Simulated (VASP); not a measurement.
# SnAs (Fm-3m) in VASP: relaxation of cell and atoms with PBEsol

Aim: the relaxation of cell and atoms of SnAs with PBEsol.

Program: VASP 6.6.1. These are calculated values, not measurements. Logs are shortened: lines on timing, memory, paths and dates and some standing lists are left out, and cuts for length are marked.

### Step 1. The cell of the first run

The structure is cubic, space group Fm-3m (No. 225). The conventional cell has a = 5.681 Å, b = 5.681 Å, c = 5.681 Å, α = 90.00°, β = 90.00°, γ = 90.00°. Sn (site symmetry m-3m) has 6 As at 2.84 Å within 3.7 Å. As (site symmetry m-3m) has 6 Sn at 2.84 Å within 3.7 Å.

### Step 2. Relaxation of cell and atoms, PBEsol

INCAR

```
SYSTEM = SnAs
PREC = Accurate ; ENCUT = 500
EDIFF = 1E-7 ; ISMEAR = 1
SIGMA = 0.2 ; LREAL = .FALSE.
LASPH = .TRUE. ; NELM = 120
ALGO = Normal ; ISIF = 3
LWAVE = .FALSE. ; LCHARG = .FALSE.
GGA = PS ; IBRION = 2
NSW = 100 ; EDIFFG = -0.002
GGA_COMPAT = .FALSE. ; NELMIN = 4
```

KPOINTS

```
Automatic mesh
0
G
  12 12 12
  0 0 0
```

POSCAR

```
SnAs
1.0
    0.0000000000      2.8405000000      2.8405000000
    2.8405000000      0.0000000000      2.8405000000
    2.8405000000      2.8405000000      0.0000000000
Sn As
1 1
Direct
    0.0000000000      0.0000000000      0.0000000000
    0.5000000000      0.5000000000      0.5000000000
```

Potentials or basis: VASP PAW PBE potentials, release 64 (Sn_d, As).

Started as:

```sh
$ cat potpaw_PBE.64/Sn_d/POTCAR potpaw_PBE.64/As/POTCAR > POTCAR
$ mpirun -np 1 vasp_std > vasp.out
```

OUTCAR:

```text
SYSTEM = SnAs
   PREC = Accurate
   ENCUT = 500
   EDIFF = 1E-7
   ISMEAR = 1
   LREAL = .FALSE.
   LASPH = .TRUE.
   NELM = 120
   ISIF = 3
   GGA = PS
   IBRION = 2
   NSW = 100
   EDIFFG = -0.002
   NELMIN = 4

 ion  position               nearest neighbor table
   1  0.000  0.000  0.000-   2 2.84   2 2.84   2 2.84   2 2.84   2 2.84   2 2.84
   2  0.500  0.500  0.500-   1 2.84   1 2.84   1 2.84   1 2.84   1 2.84   1 2.84

  LATTYP: Found a face centered cubic cell.
 ALAT       =     5.6810000000

  Lattice vectors:

 A1 = (   0.0000000000,   2.8405000000,   2.8405000000)
 A2 = (   2.8405000000,   0.0000000000,   2.8405000000)
 A3 = (   2.8405000000,   2.8405000000,   0.0000000000)

Analysis of symmetry for initial positions (statically):
=====================================================================
 Subroutine PRICEL returns:
 Original cell was already a primitive cell.

 Routine SETGRP: Setting up the symmetry group for a
 face centered cubic supercell.

 Subroutine GETGRP returns: Found 48 space group operations
 (whereof 48 operations were pure point group operations)
 out of a pool of 48 trial point group operations.

The static configuration has the point symmetry O_h .

Analysis of symmetry for dynamics (positions and initial velocities):
=====================================================================
 Subroutine PRICEL returns:
 Original cell was already a primitive cell.

 Routine SETGRP: Setting up the symmetry group for a
 face centered cubic supercell.

 Subroutine GETGRP returns: Found 48 space group operations
 (whereof 48 operations were pure point group operations)
 out of a pool of 48 trial point group operations.

The dynamic configuration has the point symmetry O_h .

 Subroutine INISYM returns: Found 48 space group operations
 (whereof 48 operations are pure point group operations),
 and found     1 'primitive' translations

----------------------------------------------------------------------------------------

                                     Primitive cell

  volume of cell :      45.8368

  direct lattice vectors                    reciprocal lattice vectors
     0.000000000  2.840500000  2.840500000    -0.176025348  0.176025348  0.176025348
     2.840500000  0.000000000  2.840500000     0.176025348 -0.176025348  0.176025348
     2.840500000  2.840500000  0.000000000     0.176025348  0.176025348 -0.176025348
[... 112 lines left out ...]
   IVDW    =     0    specifies the selected vdW correction
   LEPSILON=     F    determine dielectric tensor
   LRPA    =     F    only Hartree local field effects (RPA)
 conjugate gradient relaxation of ions
 non-spin polarized calculation
 Methfessel and Paxton  Order N= 1 SIGMA  =   0.20
  energy-cutoff  :      500.00
  volume of cell :       45.84
 maximum number of plane-waves:      1211
 NGX is ok and might be reduce to    30
   NGX = 15   NGY = 15   NGZ = 15

--------------------------------------- Ionic step        1  -------------------------------------------

 number of electron      18.9999997 magnetization

 Free energy of the ion-electron system (eV)
  ---------------------------------------------------
  ext. energy  EPLUGINS =         0.00000000
  ---------------------------------------------------
  free energy    TOTEN  =        -9.54659976 eV

  energy without entropy =       -9.54874994  energy(sigma->0) =       -9.54731649

------------------------ aborting loop because EDIFF is reached ----------------------------------------

  FORCE on cell =-STRESS in cart. coord.  units (eV):
  Direction    XX          YY          ZZ          XY          YZ          ZX
  --------------------------------------------------------------------------------------
  -------------------------------------------------------------------------------------
  Total        0.3825502      0.3825502      0.3825502      0.0000000      0.0000000     -0.0000000
  in kB       13.3716375     13.3716375     13.3716375      0.0000000      0.0000000     -0.0000000
  external PRESSURE =      13.3716375 kB  Pullay stress =       0.0000000 kB
[... 89 lines left out ...]
  FREE ENERGIE OF THE ION-ELECTRON SYSTEM (eV)
  ---------------------------------------------------
  free  energy   TOTEN  =        -9.5499972821 eV

  energy  without entropy=       -9.5520525410  energy(sigma->0) =       -9.55068237

[... ionic steps 4 to 12 ...]

--------------------------------------- Ionic step       13  -------------------------------------------

 number of electron      18.9999990 magnetization

------------------------ aborting loop because EDIFF is reached ----------------------------------------
[... 67 lines left out ...]
--------------------------------------- Ionic step       15  -------------------------------------------

 number of electron      18.9999990 magnetization

 Free energy of the ion-electron system (eV)
  ---------------------------------------------------
  ext. energy  EPLUGINS =         0.00000000
  ---------------------------------------------------
  free energy    TOTEN  =        -9.54999711 eV

  energy without entropy =       -9.55205343  energy(sigma->0) =       -9.55068255

 E-fermi :   7.0148     XC(G=0): -10.4853

 val. band max:        6.9678223038   @ k =  -0.4167   0.2500   0.0833
 cond. band min:       7.1019284203   @ k =   0.2500   0.1667   0.0000
 fundamental gap:      0.1341061165
 Fermi energy:         7.0147812449

 k-point     1 :       0.0000    0.0000    0.0000
  band No.  band energies     occupation
      1     -14.4899      2.00000
      2     -14.4899      2.00000
      3     -14.4787      2.00000
      4     -14.4787      2.00000
      5     -14.4787      2.00000
      6      -6.2552      2.00000
      7       4.3245      2.00000
      8       5.8786      2.00000
      9       5.8786      2.00000
     10       5.8786      2.00000
     11      12.4564      0.00000
     12      12.4564      0.00000
     13      12.4564      0.00000
[... 354 lines left out ...]
  band No.  band energies     occupation
      1     -14.5104      2.00000
      2     -14.4996      2.00000
      3     -14.4718      2.00000
      4     -14.4595      2.00000
      5     -14.4552      2.00000
      6      -3.9683      2.00000
      7      -1.2171      2.00000
      8       3.9184      2.00000
      9       5.5673      2.00000
     10       6.7749      2.07071
     11       9.4935     -0.00000
     12       9.8175     -0.00000
     13      12.2643      0.00000

 [... further k-points ...]
[... 5 lines left out ...]
  --------------------------------------------------------------------------------------
  -------------------------------------------------------------------------------------
  Total        0.0014826      0.0014826      0.0014826     -0.0000000     -0.0000000      0.0000000
  in kB        0.0509140      0.0509140      0.0509140     -0.0000000     -0.0000000      0.0000000
  external PRESSURE =       0.0509140 kB  Pullay stress =       0.0000000 kB
[... 17 lines left out ...]
  FREE ENERGIE OF THE ION-ELECTRON SYSTEM (eV)
  ---------------------------------------------------
  free  energy   TOTEN  =        -9.5499971060 eV

  energy  without entropy=       -9.5520534314  energy(sigma->0) =       -9.55068255

 reached required accuracy - stopping structural energy minimisation
```

It took 3.6 min on 1 thread of Intel Xeon (Emerald Rapids), shared host; peak memory 0.2 GiB.

Results:

* Free energy: -9.5500 eV
* Relaxed volume: 23.33 Å³/atom
* Relaxed cell: a = 4.041 Å, b = 4.041 Å, c = 4.041 Å, α = 60.00°, β = 60.00°, γ = 60.00°
* Space group after relaxing (to 0.1 Å): Fm-3m (No. 225)
* Energy gained by relaxing: 1.7 meV/atom
* Ionic steps: 15
* Pressure after relaxing: 0.0 GPa
* Band gap on the k mesh: zero (an odd number of electrons rules out a gap without spin polarisation)

The path:
| step | energy change (eV) | largest force (eV/Å) | pressure (GPa) | volume (Å³) |
| --- | --- | --- | --- | --- |
| 1 | 0.0000 | 0.0000 | 1.34 | 45.84 |
| 2 | -0.0024 | 0.0000 | -0.70 | 47.12 |
| 3 | -0.0034 | 0.0000 | -0.02 | 46.66 |
| 4 | -0.0034 | 0.0000 | 0.02 | 46.64 |
| 5 | -0.0034 | 0.0000 | 0.02 | 46.64 |
| 6 | -0.0034 | 0.0000 | 0.02 | 46.64 |
| 7 | -0.0034 | 0.0000 | 0.02 | 46.64 |
| 8 | -0.0034 | 0.0000 | 0.02 | 46.64 |
| 9 | -0.0034 | 0.0000 | 0.02 | 46.64 |
| 10 | -0.0034 | 0.0000 | 0.02 | 46.64 |
| 11 | -0.0034 | 0.0000 | 0.02 | 46.65 |
| 12 | -0.0034 | 0.0000 | 0.02 | 46.65 |
| 13 | -0.0034 | 0.0000 | 0.02 | 46.65 |
| 14 | -0.0034 | 0.0000 | 0.01 | 46.65 |
| 15 | -0.0034 | 0.0000 | 0.01 | 46.65 |

Final structure:
```cif
data_structure
_symmetry_space_group_name_H-M 'P 1'
_symmetry_Int_Tables_number 1
_cell_length_a 4.0408
_cell_length_b 4.0408
_cell_length_c 4.0408
_cell_angle_alpha 60.000
_cell_angle_beta 60.000
_cell_angle_gamma 60.000
_cell_volume 46.65
loop_
_atom_site_label
_atom_site_type_symbol
_atom_site_fract_x
_atom_site_fract_y
_atom_site_fract_z
_atom_site_occupancy
Sn1 Sn 0.00000 0.00000 0.00000 1
As1 As 0.50000 0.50000 0.50000 1
```

Caveat: the PAW data sets were made with another functional, which shifts forces and pressure a little; spin-orbit coupling is left out, which moves the levels of the heavy elements; an odd number of electrons without spin polarisation forces a metal; a magnetic or distorted state may lie lower.

The gap in the log of VASP goes by the Fermi energy; the results here count the filled bands.